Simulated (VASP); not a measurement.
# Absorption of AlAs from time-dependent hybrids, part 3 of 3

Wanted: excitation energies of AlAs by functional. The cell is of the zinc-blende type, one of the forms listed for this formula. The start is a cell from a database of measured crystal structures.

VASP 6.6.1, plane waves and PAW; the level of theory is named at each step.

Still holding for the runs below: The k-mesh is coarse for unscreened exact exchange, which converges slowly with it.

So far, lowest excitation (eV): step 4 (casida equation on LDA, time-dependent LDA, Casida form) 1.90; step 8 (casida equation on HSE06, time-dependent HSE06, Casida form) 2.91.

## Step 10: Empty bands, functional B3LYP

Level of this step: B3LYP; plane waves and PAW (As, Al) (VASP).

ALGO = Exact diagonalises the converged Hamiltonian in one step, and LOPTICS writes the k-derivatives of the orbitals (WAVEDER), which give the transition dipoles.

INCAR

```
SYSTEM = AlAs
PREC = Accurate
ENCUT = 300
ISMEAR = 0
SIGMA = 0.01
LREAL = .FALSE.
LHFCALC = .TRUE.
AEXX = 0.2
GGA = B3
AGGAX = 0.72
AGGAC = 0.81
ALDAC = 0.19
LASPH = .TRUE.
NBANDS = 20
PRECFOCK = Fast
ALGO = Exact
NELM = 1
LWAVE = .TRUE.
LCHARG = .FALSE.
LOPTICS = .TRUE.
NEDOS = 1000
CSHIFT = 0.1
```

POSCAR

```
AlAs
1.0
    0.0000000000      2.8304000000      2.8304000000
    2.8304000000      0.0000000000      2.8304000000
    2.8304000000      2.8304000000      0.0000000000
As Al
1 1
Direct
    0.7500000000      0.7500000000      0.7500000000
    0.0000000000      0.0000000000      0.0000000000
```

KPOINTS

```
Automatic mesh
0
Gamma
5 5 5
0 0 0
```

The projector-augmented-wave data sets are As and Al (PBE family, release 64).

The run starts from files that an earlier step left in the folder.

Launch:

```
$ mpirun -np 4 vasp_std
```

Output:

```text
[banner, memory and clock lines left out]
running    4 mpi-ranks, on    1 nodes
[...]
[... a notice as in an earlier step ...]

 LDA part: xc-table for (Slater(with rela. corr.)+VWN3), standard interpolation
 found WAVECAR, reading the header
  number of bands has changed, file:    10 present:    20
  trying to continue reading WAVECAR, but it might fail
 POSCAR, INCAR and KPOINTS ok, starting setup
[...]
reading WAVECAR
 random initialization beyond band           10
 the WAVECAR file was read successfully
 initial charge from wavefunction
 entering main loop
       N       E                     dE             d eps       ncg     rms          rms(c)
DIA:   1    -0.102506833176E+02   -0.10251E+02    0.00000E+00     0   0.000E+00
   1 F= -.10250683E+02 E0= -.10250683E+02  d E =-.285177E-16
 writing wavefunctions
 optical routines
 imaginary and real dielectric function
 recalculating local potential from charge density
 direction            1
 direction            2
 direction            3
```

It took 36 s on 4 MPI ranks of Intel Xeon 6975P-C (Granite Rapids), shared host; peak memory 0.57 GiB.

Parts of OUTCAR (step 10):

```text
 POSITION                                       TOTAL-FORCE (eV/Angst)
 -----------------------------------------------------------------------------------
      4.24560      4.24560      4.24560        -0.000000      0.000000      0.000000
      0.00000      0.00000      0.00000         0.000000     -0.000000     -0.000000
 -----------------------------------------------------------------------------------
    total drift:                               -0.000000     -0.000000     -0.000000

  FREE ENERGIE OF THE ION-ELECTRON SYSTEM (eV)
  ---------------------------------------------------
  free  energy   TOTEN  =       -10.2506833176 eV

  energy  without entropy=      -10.2506833176  energy(sigma->0) =      -10.25068332

[... 2 parts as in an earlier step ...]

[... 1 further part left out ...]
[key lines of the parts left out:]
E-fermi :   3.5069
```

## Step 11: Casida equation on B3LYP

This step: time-dependent B3LYP, Casida form; plane waves and PAW (As, Al) (VASP 6.6.1).

The Casida equation, in the Tamm-Dancoff approximation (ANTIRES = 0), couples the pairs by a local exchange-correlation kernel and by exact exchange, which attracts electron and hole.

Edit INCAR of step 10 so:

```diff
@@ -15,8 +15,12 @@
 PRECFOCK = Fast
-ALGO = Exact
-NELM = 1
-LWAVE = .TRUE.
-LCHARG = .FALSE.
-LOPTICS = .TRUE.
+ALGO = TDHF
+NBANDSO = 4
+NBANDSV = 4
+OMEGAMAX = 25
 NEDOS = 1000
 CSHIFT = 0.1
+LWAVE = .FALSE.
+LCHARG = .FALSE.
+ANTIRES = 0
+LFXC = .TRUE.
+LADDER = .TRUE.
```

POSCAR is that of step 10.

KPOINTS is that of step 10.

The WAVECAR or CHGCAR of an earlier step is read.

Launch:

```
$ mpirun -np 4 vasp_std
```

Output:

```text
[banner, memory and clock lines left out]
 LDA part: xc-table for (Slater(with rela. corr.)+VWN3), standard interpolation
 found WAVECAR, reading the header
 POSCAR, INCAR and KPOINTS ok, starting setup
 FFT: planning ... GRIDC
 FFT: planning ... GRID_SOFT
 FFT: planning ... GRID
 reading WAVECAR
 the WAVECAR file was read successfully
 initial charge from wavefunction
 available memory per node:     73.59 GB, setting MAXMEM to     75352

 The Fermi energy was updated, please check that it is located mid-gap
 values below the HOMO (VB) or above the LUMO (CB) will cause erroneous energies
 E-fermi :   4.9369

 the WAVEDER file was read successfully
 responsefunction array rank=     304
 LDA part: xc-table for (Slater(with rela. corr.)+VWN3), standard interpolation

 Doing            0  frequencies on each core in blocks of            0
 parallelization over k-points
 Using distributed matrix
 Using distributed eigensolver
 allocating two-electron 4 orbital integral table    4    4    4    4
 BSE setting up matrix
 available memory per node:     73.56 GB, setting MAXMEM to     75326
 Calculate matrix elements of the BSE Hamiltonian:
 Workload is divided into blocks of two-electron 4 orbital integrals computed in
  parallel.
 Each block/integral has dimensions  of (   4,   4,   4,   4) orbitals
 Total number of blocks/integrals:                 7875
 Number of spins:                                     1
 Number of kpoints:                                 125
 Spin channel:                                        1
  Number of blocks of unoccupied bands:               1
  Number of blocks of occupied bands:                 1
 Number of rows/columns of blocks:                  125

                                                        Time (sec)
               Integrals                 Ranks       Real         CPU
  [         1 -        500/      7875]     4         0.17        0.00
  [       501 -       1000/      7875]     4         0.35        0.00
  [      1001 -       1500/      7875]     4         0.53        0.00
  [      1501 -       2000/      7875]     4         0.70        0.00
  [      2001 -       2500/      7875]     4         0.87        0.00
  [      2501 -       3000/      7875]     4         1.05        0.00
  [      3001 -       3500/      7875]     4         1.22        0.00
  [      3501 -       4000/      7875]     4         1.40        0.00
  [      4001 -       4500/      7875]     4         1.57        0.00
  [      4501 -       5000/      7875]     4         1.75        0.00
  [      5001 -       5500/      7875]     4         1.93        0.00
  [      5501 -       6000/      7875]     4         2.10        0.00
  [      6001 -       6500/      7875]     4         2.28        0.00
  [      6501 -       7000/      7875]     4         2.45        0.00
  [      7001 -       7500/      7875]     4         2.63        0.00
  [      7501 -       7600/      7875]     4         2.66        0.00
  [      7601 -       7625/      7875]     1         2.70        0.00
  [      7626 -       7725/      7875]     4         2.73        0.00
  [      7726 -       7750/      7875]     1         2.77        0.00
  [      7751 -       7850/      7875]     4         2.80        0.00
  [      7851 -       7870/      7875]     4         2.81        0.00
  [      7871 -       7874/      7875]     4         2.81        0.00
  [      7875 -       7875/      7875]     1         2.81        0.00

[... 5 parts as in an earlier step ...]
```

Wall time 5 s (4 MPI ranks); peak memory 0.71 GiB.

OUTCAR, selected parts (step 11):

```text
   NELECT =       8.0000    total number of electrons

 E-fermi :   4.9369

[... 8 parts as in an earlier step ...]

[... 2 further parts left out ...]
```

Numbers from this step:

```
lowest excitation : 2.891 eV
```

The imaginary dielectric function, xx has structure finer than the step of the table below, so its rows give means over 1 eV, whole bins alone (the curve runs from 0 to 25 eV). Peaks (eV: height): 2.9: 8.14, 3.8: 40.1, 4.9: 39.5.

From 4 filled and 4 empty bands alone, without any pair above OMEGAMAX = 25 eV, so strength is missing wherever others contribute; lines are broadened by CSHIFT, which also makes the tail under the first line. The imaginary dielectric function, xx by photon energy; means over each step:

| photon energy (eV) | imaginary dielectric function, xx |
| --- | --- |
| 1 | 0.0919 |
| 2 | 0.362 |
| 3 | 3.49 |
| 4 | 14.2 |
| 5 | 20.4 |
| 6 | 4.73 |
| 7 | 2.99 |
| 8 | 3.87 |
| 9 | 3.31 |
| 10 | 1.29 |
| 11 | 0.310 |
| 12 | 0.483 |
| 13 | 0.222 |
| 14 | 0.0959 |
| 15 | 0.196 |
| 16 | 0.132 |
| 17 | 0.145 |
| 18 | 0.0943 |
| 19 | 0.0579 |
| 20 | 0.0337 |
| 21 | 0.0234 |
| 22 | 0.00882 |
| 23 | 0.00464 |
| 24 | 0.00381 |

Some of the lowest 40 states alone, with states under 2.5 meV apart joined, scaled to the strongest line shown. Lines of the exciton spectrum (strongest = 100):

| position (eV) | lines merged | oscillator strength |
| --- | --- | --- |
| 2.891 | 3 | 19 |
| 3.770 | 3 | 100 |
| 3.788 | 3 | 0.0 |
| 3.798 | 2 | 0.0 |
| 3.876 | 8 | 0.0 |
| 3.954 | 3 | 18 |
| 3.976 | 3 | 0.0 |
| 3.982 | 10 | 0.2 |

The lowest excitation lies at 2.891 eV, -468 meV against the direct gap of these orbitals, a distance that this coarse mesh makes far too large. Peak heights aren't converged with the mesh, least of all at the onset.

## Step 12: Summary

This step: time-dependent LDA, HSE06, B3LYP; plane waves and PAW (VASP 6.6.1).

Derived from the runs above.

Cost is wall time times ranks on a shared host, for this step alone, without the steps before it. Excitations by level:

| level | first excitation (eV) | cost (core minutes) |
| --- | --- | --- |
| Casida equation on LDA | 1.896 | 0.25 |
| Casida equation on HSE06 | 2.907 | 0.39 |
| Casida equation on B3LYP | 2.891 | 0.33 |

## Step 13: Outcome

| Quantity | Value |
| --- | --- |
| Casida equation on LDA | lowest vertical excitation 1.896 eV; direct gap 1.891 eV |
| Casida equation on HSE06 | lowest vertical excitation 2.907 eV; direct gap 2.957 eV |
| Casida equation on B3LYP | lowest vertical excitation 2.891 eV; direct gap 3.359 eV |

Time-dependent HSE06 puts the lowest vertical singlet excitation at 2.907 eV, 0.05 eV below the direct gap of 2.957 eV; the states within 10 meV of it carry 20 % of the strength of the strongest such group among the lowest 40 states. Time-dependent B3LYP puts the lowest vertical singlet excitation at 2.891 eV, 0.47 eV below the direct gap of 3.359 eV; the states within 10 meV of it carry 19 % of the strength of the strongest such group among the lowest 40 states. The LDA kernel binds nothing: its lowest excitation, 1.896 eV, sits at the direct gap of 1.891 eV. The binding energy was not obtained: in a well-screened crystal the exciton spreads over many cells, and on this mesh its distance from the gap is set by the mesh and is far too large. On such a mesh the heights of single peaks aren't converged either. For the hybrids, on a mesh this coarse most of the distance from the gap can come from the q = 0 term of the exact exchange, which falls with the number of k points, so it doesn't show which functional binds an exciton. These are vertical excitations; an indirect gap can lie lower. Direct gaps by functional: 1.891 eV at LDA, 2.957 eV at HSE06 and 3.359 eV at B3LYP. Exact exchange widens them. Unscreened exchange converges slowly with the mesh, in the gaps as in the binding, and the two errors partly cancel in the excitation energy. Only the bands set by NBANDSO and NBANDSV form pairs, and any pair above OMEGAMAX = 25 eV is dropped, so the spectrum is that of this window; the window can cut degenerate bands. Spin-orbit coupling is left out; with As in the cell it can split or shift band edges, by an amount that depends on which atoms form them and isn't tested here. Not tabulated here, as repeats of values shown or as unfit to read for their mesh, reference level or band range: eps2 curves (empty bands); eps1 curves and static values (Casida equation, empty bands); line lists of runs without attraction (Casida equation); gaps (empty bands); exciton binding energies (Casida equation).

[Lines on the potential files, build, host, timing and source positions are cut from VASP's logs without a mark.]

[Logs are printed without paths, hosts, clocks, repeated set-up lines and the standing remarks that a program may print on its own settings, such as how far it seeks lower states.]

[Hosts, paths, dates, database ids (printed as entryN), source tags and the programs' standing remarks are cut or masked in the printed files.]

[Pressures printed for these runs are not shown converged in the cutoff: they can be off by several GPa and have the wrong sign.]

[In band tables of VASP the shares of atoms and orbitals are scaled to a sum of 1 inside the atoms' spheres.]
